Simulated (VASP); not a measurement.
# Zn14Sn (a cell with a defect) in VASP: a series of runs

The runs below take Zn14Sn (a cell with a defect) through single point, with PBE.

Everything below comes from runs of VASP 6.6.1. Logs are shortened: lines on timing, memory, paths and dates and some standing lists are left out, and cuts for length are marked.

## (1) The cell of the first run

The cell holds a defect, 15 atoms: a = 6.805 Å, b = 6.805 Å, c = 6.805 Å, α = 109.47°, β = 109.47°, γ = 109.47°.

## (2) Single point, PBE

INCAR reads:

```
ALGO = Normal
EDIFF = 1E-6
ENCUT = 520
GGA = PE
ISIF = 2
ISMEAR = 0
LASPH = T
LCHARG = F
LREAL = Auto
LUSENCCL = F
LWAVE = F
NBANDS = 104
NELM = 100
PREC = Accurate
SIGMA = 0.1
```

KPOINTS reads:

```
Automatic mesh
0
Gamma
  4 4 4
  0.5 0.5 0.5
```

POSCAR reads:

```
Zn14Sn
1.0
   -3.9288069975     -3.9288069975     -3.9288069975
   -3.9288069975      3.9288069975      3.9288069975
    3.9288069975      3.9288069975     -3.9288069975
Sn Zn
1 14
Direct
    0.7500000641      0.1490335362      0.1009664003
    0.5060149306      0.0047529695      0.5026679858
    0.2658954743      0.0203269084      0.7455684389
    0.7499999368      0.4759974214      0.7740026430
    0.4888795762      0.2876682415      0.2918928063
    0.2076492942      0.2271797776      0.4804693896
   -0.0060148030      0.2487381031      0.7466531193
    0.0111204241     -0.0418928698     -0.0376681777
    0.7500000641      0.7744461619      0.4755540298
    0.4888795762      0.6969867702      0.7012113351
    0.5060149306      0.5033469451      0.0012619607
    0.2341045260      0.5044314982      0.2296731554
    0.0111204241      0.5487886021      0.5530132942
    0.2923507061      0.7695305475      0.0228200316
   -0.0060148030      0.7473320786      0.2452470942
```

Potentials or basis: VASP PAW PBE potentials, release 64 (Sn_d, Zn).

The run is started by

```
cat potpaw_PBE.64/Sn_d/POTCAR potpaw_PBE.64/Zn/POTCAR > POTCAR
mpirun -np 1 vasp_std > vasp.out
```

OUTCAR:

```text
EDIFF = 1E-6
   ENCUT = 520
   GGA = PE
   ISIF = 2
   ISMEAR = 0
   LASPH = T
   LREAL = Auto
   NELM = 100
   PREC = Accurate

 ion  position               nearest neighbor table
   1  0.750  0.149  0.101-   8 2.75  10 2.75  13 2.75   5 2.75  12 2.97   3 2.97   6 3.04  14 3.04

   2  0.506  0.005  0.503-   4 2.63   9 2.64  14 2.67   3 2.69   7 2.71   5 2.77  12 2.79  10 2.84
                            15 2.84   6 2.90
   3  0.266  0.020  0.746-   6 2.64  13 2.64   8 2.64   2 2.69  11 2.69  15 2.79   7 2.79   9 2.87
                            14 2.94   1 2.97
   4  0.750  0.476  0.774-  11 2.63  15 2.63   2 2.63   7 2.63   8 2.71  10 2.71  13 2.71   5 2.71
                             6 3.02  14 3.02
   5  0.489  0.288  0.292-   6 2.63  12 2.64   4 2.71   9 2.74   8 2.75   1 2.75   2 2.77  11 2.84
                            13 2.90  14 2.91
   6  0.208  0.227  0.480-   5 2.63  10 2.63   3 2.64  15 2.67   7 2.67   2 2.90  11 2.90   8 2.91
                            13 2.91  12 2.94   4 3.02   1 3.04
   7  0.994  0.249  0.747-   4 2.63   9 2.64   6 2.67  12 2.69   2 2.71  13 2.77   3 2.79   8 2.84
                            11 2.84  14 2.90
   8  0.011  0.958  0.962-  14 2.63   3 2.64   4 2.71   9 2.74   5 2.75   1 2.75  15 2.77   7 2.84
                            10 2.90   6 2.91
   9  0.750  0.774  0.476-   2 2.64   7 2.64  15 2.64  11 2.64  10 2.74   8 2.74   5 2.74  13 2.74
                             3 2.87  12 2.87
  10  0.489  0.697  0.701-   6 2.63  12 2.64   4 2.71   9 2.74  13 2.75   1 2.75  11 2.77   2 2.84
                             8 2.90  14 2.91
  11  0.506  0.503  0.001-   4 2.63   9 2.64  14 2.67   3 2.69  15 2.71  10 2.77  12 2.79   5 2.84
                             7 2.84   6 2.90
  12  0.234  0.504  0.230-  14 2.64  10 2.64   5 2.64  15 2.69   7 2.69   2 2.79  11 2.79   9 2.87
                             6 2.94   1 2.97
  13  0.011  0.549  0.553-  14 2.63   3 2.64   4 2.71   9 2.74  10 2.75   1 2.75   7 2.77  15 2.84
                             5 2.90   6 2.91
  14  0.292  0.770  0.023-  13 2.63   8 2.63  12 2.64  11 2.67   2 2.67   7 2.90  15 2.90  10 2.91
                             5 2.91   3 2.94   4 3.02   1 3.04
  15  0.994  0.747  0.245-   4 2.63   9 2.64   6 2.67  12 2.69  11 2.71   8 2.77   3 2.79  13 2.84
                             2 2.84  14 2.90

  LATTYP: Found a body centered cubic cell.
 ALAT       =     7.8576139950

  Lattice vectors:

 A1 = (  -3.9288069975,  -3.9288069975,  -3.9288069975)
 A2 = (  -3.9288069975,   3.9288069975,   3.9288069975)
 A3 = (   3.9288069975,   3.9288069975,  -3.9288069975)

Analysis of symmetry for initial positions (statically):
=====================================================================
 Subroutine PRICEL returns:
 Original cell was already a primitive cell.

[... 162 lines left out ...]
  Thomas-Fermi vector in A             =   2.600736
   LORBIT       =      0    0 simple, 1 ext, 2 COOP (PROOUT), +10 PAW based schemes
   GGA     = PE    functional components
   LHFCALC =     F    Hartree Fock is set to
   AEXX    =    0.0000 exact exchange contribution
   IVDW    =     0    specifies the selected vdW correction
   LEPSILON=     F    determine dielectric tensor
   LRPA    =     F    only Hartree local field effects (RPA)
 non-spin polarized calculation
 Gauss-broadening in eV      SIGMA  =   0.10
  energy-cutoff  :      520.00
  volume of cell :      242.57
 maximum number of plane-waves:      6564
 NGX is ok and might be reduce to    54
   NGX = 25   NGY = 25   NGZ = 25

 number of electron     182.0000019 magnetization

 Free energy of the ion-electron system (eV)
  ---------------------------------------------------
  ext. energy  EPLUGINS =         0.00000000
  ---------------------------------------------------
  free energy    TOTEN  =       -18.11453142 eV

  energy without entropy =      -18.10142314  energy(sigma->0) =      -18.10797728

 E-fermi :   3.5184     XC(G=0): -11.3474

 val. band max:        3.4974204361   @ k =  -0.3750   0.1250  -0.1250
 cond. band min:       3.5496789932   @ k =  -0.3750   0.1250  -0.1250
 fundamental gap:      0.0522585571
 Fermi energy:         3.5184124544

 k-point     1 :       0.1250    0.1250    0.1250
  band No.  band energies     occupation
      1     -17.9729      2.00000
      2     -17.9703      2.00000
      3     -17.9649      2.00000
      4     -17.9458      2.00000
      5     -17.9393      2.00000
      6      -6.4712      2.00000
[... 1579 lines left out ...]
    102       6.8851      0.00000
    103       7.0452      0.00000
 [bands above 103 left out]

------------------------ aborting loop because EDIFF is reached ----------------------------------------

  FORCE on cell =-STRESS in cart. coord.  units (eV):
  Direction    XX          YY          ZZ          XY          YZ          ZX
  --------------------------------------------------------------------------------------
  -------------------------------------------------------------------------------------
  Total        2.0851417      4.5499866      2.0851417      0.0000000      0.0000000      1.1333643
  in kB       13.7722240     30.0523629     13.7722240      0.0000000      0.0000000      7.4857967
  external PRESSURE =      19.1989370 kB  Pullay stress =       0.0000000 kB

 VOLUME and BASIS-vectors are now :
 -----------------------------------------------------------------------------
  energy-cutoff  :      520.00
  volume of cell :      242.57
      direct lattice vectors                 reciprocal lattice vectors
    -3.928806998 -3.928806998 -3.928806998    -0.127265096  0.000000000 -0.127265096
    -3.928806998  3.928806998  3.928806998    -0.127265096  0.127265096  0.000000000
     3.928806998  3.928806998 -3.928806998     0.000000000  0.127265096 -0.127265096

 POSITION                                       TOTAL-FORCE (eV/Angst)
 -----------------------------------------------------------------------------------
     -3.13545     -1.96440     -2.75776        -0.126070      0.000000      0.126070
     -0.03182      0.00552     -3.94425         0.016974      0.008483     -0.007429
      1.80468      1.96440     -3.89399         0.027783      0.000000      0.047094
     -1.77580      1.96440     -4.11741         0.014260      0.000000     -0.014260
     -1.90412      0.35627     -1.93731         0.027017     -0.007298     -0.028155
      0.17931      1.96440     -1.81094         0.013475      0.000000      0.064232
     -1.94896      0.00552     -5.86139         0.007429      0.008483     -0.016974
     -0.02709      7.50134     -0.06029         0.028155      0.007298     -0.027017
     -4.12090      1.96440     -1.77232         0.022729      0.000000     -0.022729
     -1.90412      3.57254     -1.93731         0.027017      0.007298     -0.028155
     -3.96063     -0.00552     -0.01544         0.016974     -0.008483     -0.007429
     -1.99922      1.96440      0.15972        -0.047094      0.000000     -0.027783
     -0.02709      4.28508     -0.06029         0.028155     -0.007298     -0.027017
     -4.08227      1.96440      1.78509        -0.064232      0.000000     -0.013475
     -5.87777     -0.00552     -1.93258         0.007429     -0.008483     -0.016974
 -----------------------------------------------------------------------------------
    total drift:                                0.000006     -0.000936     -0.000762

  FREE ENERGIE OF THE ION-ELECTRON SYSTEM (eV)
  ---------------------------------------------------
  free  energy   TOTEN  =       -18.1145314198 eV

  energy  without entropy=      -18.1014231439  energy(sigma->0) =      -18.10797728
```

Run time: 56 s. Hardware: 1 × NVIDIA H100 80GB with 1 thread of AMD EPYC 7R13 (Zen 3), shared host; peak memory 1.5 GiB.

What came out:

* Free energy: -18.1145 eV
* Pressure: 1.9 GPa
* Largest force: 0.178 eV/Å
* Band gap on the k mesh: zero (bands 91 and 92 overlap by 0.64 eV)

Forces in eV/Å, atoms in the order of the input:
```
Sn  -0.126  0.000  0.126
Zn   0.017  0.008 -0.007
Zn   0.028  0.000  0.047
Zn   0.014  0.000 -0.014
Zn   0.027 -0.007 -0.028
Zn   0.013  0.000  0.064
Zn   0.007  0.008 -0.017
Zn   0.028  0.007 -0.027
Zn   0.023  0.000 -0.023
Zn   0.027  0.007 -0.028
Zn   0.017 -0.008 -0.007
Zn  -0.047  0.000 -0.028
Zn   0.028 -0.007 -0.027
Zn  -0.064  0.000 -0.013
Zn   0.007 -0.008 -0.017
```

Levels at points of the mesh, in eV from the Fermi level:
```csv
k point,band 89,band 90,band 91,band 92,band 93,band 94
"(0.12, 0.12, 0.12)",-1.69,-1.56,-1.33,0.46,0.87,1.17
```

Caveat: spin-orbit coupling is left out, which moves the levels of the heavy elements.

## (3) Single point, PBE

INCAR reads:

```
ALGO = Normal ; EDIFF = 1E-6
ENCUT = 520 ; GGA = PE
ISIF = 2 ; ISMEAR = 0
LASPH = T ; LCHARG = F
LREAL = Auto ; LUSENCCL = F
LWAVE = F ; NBANDS = 104
NELM = 100 ; PREC = Accurate
SIGMA = 0.1
```

KPOINTS is that of step 2.

POSCAR reads:

```
Zn14Sn
1.0
   -3.9288069975     -3.9288069975     -3.9288069975
   -3.9288069975      3.9288069975      3.9288069975
    3.9288069975      3.9288069975     -3.9288069975
Sn Zn
1 14
Direct
    0.7500000641      0.1719492712      0.0780506653
    0.5046932825      0.0061038885      0.5015923412
    0.2501457823      0.0167917386      0.7333539168
    0.7500000641      0.4763279289      0.7736722628
    0.4907422282      0.2845604278      0.2930745900
    0.1946232025      0.2272523187      0.4673710114
   -0.0046934095      0.2514105429      0.7468989955
    0.0092576449     -0.0430746535     -0.0345604913
    0.7500000641      0.7747424350      0.4752577567
    0.4907422282      0.6976676385      0.7061818007
    0.5046932825      0.5031009416     -0.0014106063
    0.2498543453      0.5166461476      0.2332083252
    0.0092577721      0.5438181365      0.5523324259
    0.3053769250      0.7826290530      0.0227477451
   -0.0046934095      0.7484075960      0.2438960480
```

Potentials or basis: VASP PAW PBE potentials, release 64 (Sn_d, Zn).

The run is started by

```
cat potpaw_PBE.64/Sn_d/POTCAR potpaw_PBE.64/Zn/POTCAR > POTCAR
mpirun -np 1 vasp_std > vasp.out
```

Wall time 64 s (1 × NVIDIA H100 80GB with 1 thread of AMD EPYC 7R13 (Zen 3), shared host); peak memory 1.5 GiB.

The run converged. Its results:

```
Free energy            : -18.1938 eV
Pressure               : 1.9 GPa
Largest force          : 0.173 eV/Å
Band gap on the k mesh : zero (bands 91 and 92 overlap by 0.69 eV)
```

Forces in eV/Å, atoms in the order of the input:
```
Sn  -0.122  0.000  0.122
Zn   0.018  0.009 -0.007
Zn   0.034  0.000  0.047
Zn   0.017  0.000 -0.017
Zn   0.022 -0.016 -0.031
Zn   0.012  0.000  0.065
Zn   0.007  0.009 -0.018
Zn   0.031  0.016 -0.022
Zn   0.020  0.000 -0.020
Zn   0.022  0.016 -0.031
Zn   0.018 -0.009 -0.007
Zn  -0.047  0.000 -0.034
Zn   0.031 -0.016 -0.022
Zn  -0.065  0.000 -0.012
Zn   0.007 -0.009 -0.018
```

Stress tensor (GPa, compression positive):
```
1.38 0.00 0.77
0.00 2.88 0.00
0.77 0.00 1.38
```

Levels at points of the mesh, in eV from the Fermi level:
| k point | band 88 | band 89 | band 90 | band 91 | band 92 | band 93 | band 94 | band 95 |
| --- | --- | --- | --- | --- | --- | --- | --- | --- |
| (0.12, 0.12, 0.12) | -1.80 | -1.70 | -1.53 | -1.23 | 0.50 | 0.90 | 1.17 | 2.84 |

Caveat: spin-orbit coupling is left out, which moves the levels of the heavy elements.

## (4) Single point, PBE

INCAR reads:

```
PREC = Accurate
ENCUT = 520
EDIFF = 1E-6
ISMEAR = 0
SIGMA = 0.1
LREAL = Auto
LASPH = True
NELM = 100
ALGO = Normal
ISIF = 2
LWAVE = False
LCHARG = False
GGA = PE
NBANDS = 104
LUSENCCL = False
```

KPOINTS is that of step 3.

POSCAR reads:

```
Zn14Sn
1.0
   -3.9288069975     -3.9288069975     -3.9288069975
   -3.9288069975      3.9288069975      3.9288069975
    3.9288069975      3.9288069975     -3.9288069975
Sn Zn
1 14
Direct
    0.7499999368      0.1009670366      0.1490330272
    0.5060149306      0.0012618334      0.5033470723
    0.2923500698      0.0228200316      0.7695299112
    0.7500000641      0.4755537753      0.7744464164
    0.4888795762      0.2918926791      0.2876683687
    0.2341038897      0.2296730281      0.5044309892
   -0.0060149302      0.2452468397      0.7473322059
    0.0111205514     -0.0376683049     -0.0418926153
    0.7499999368      0.7740022612      0.4759975487
    0.4888795762      0.7012112078      0.6969868975
    0.5060149306      0.5026678585      0.0047530968
    0.2076500578      0.4804701532      0.2271800321
    0.0111205514      0.5530131669      0.5487888566
    0.2658962379      0.7455690753      0.0203270357
   -0.0060149302      0.7466528648      0.2487382304
```

The run is started by

```
cat potpaw_PBE.64/Sn_d/POTCAR potpaw_PBE.64/Zn/POTCAR > POTCAR
mpirun -np 1 vasp_std > vasp.out
```

Wall time 5.2 min (1 × NVIDIA H100 80GB with 1 thread of AMD EPYC 7R13 (Zen 3), shared host); peak memory 1.6 GiB.

The run converged. Its results:

```yaml
Free_energy: -18.1145 eV
Pressure: 1.9 GPa
Largest_force: 0.178 eV/Å
Band_gap_on_the_k_mesh: zero (bands 91 and 92 overlap by 0.64 eV)
```

Forces on the atoms (eV/Å):
```
Sn   0.126  0.000 -0.126
Zn  -0.007 -0.008  0.017
Zn  -0.013  0.000 -0.064
Zn  -0.023  0.000  0.023
Zn  -0.028 -0.007  0.027
Zn  -0.028  0.000 -0.047
Zn  -0.017 -0.008  0.007
Zn  -0.027  0.007  0.028
Zn  -0.014  0.000  0.014
Zn  -0.028  0.007  0.027
Zn  -0.007  0.008  0.017
Zn   0.064  0.000  0.013
Zn  -0.027 -0.007  0.028
Zn   0.047  0.000  0.028
Zn  -0.017  0.008  0.007
```

Stress tensor (GPa, compression positive):
```
1.38 0.00 0.75
0.00 3.01 0.00
0.75 0.00 1.38
```

Levels at points of the mesh, in eV from the Fermi level:
| k point | band 88 | band 89 | band 90 | band 91 | band 92 | band 93 | band 94 | band 95 |
| --- | --- | --- | --- | --- | --- | --- | --- | --- |
| (0.12, 0.12, 0.12) | -1.75 | -1.69 | -1.56 | -1.33 | 0.46 | 0.87 | 1.17 | 2.76 |

Caveat: spin-orbit coupling is left out, which moves the levels of the heavy elements.

The gap in the log of VASP goes by the Fermi energy; the results here count the filled bands.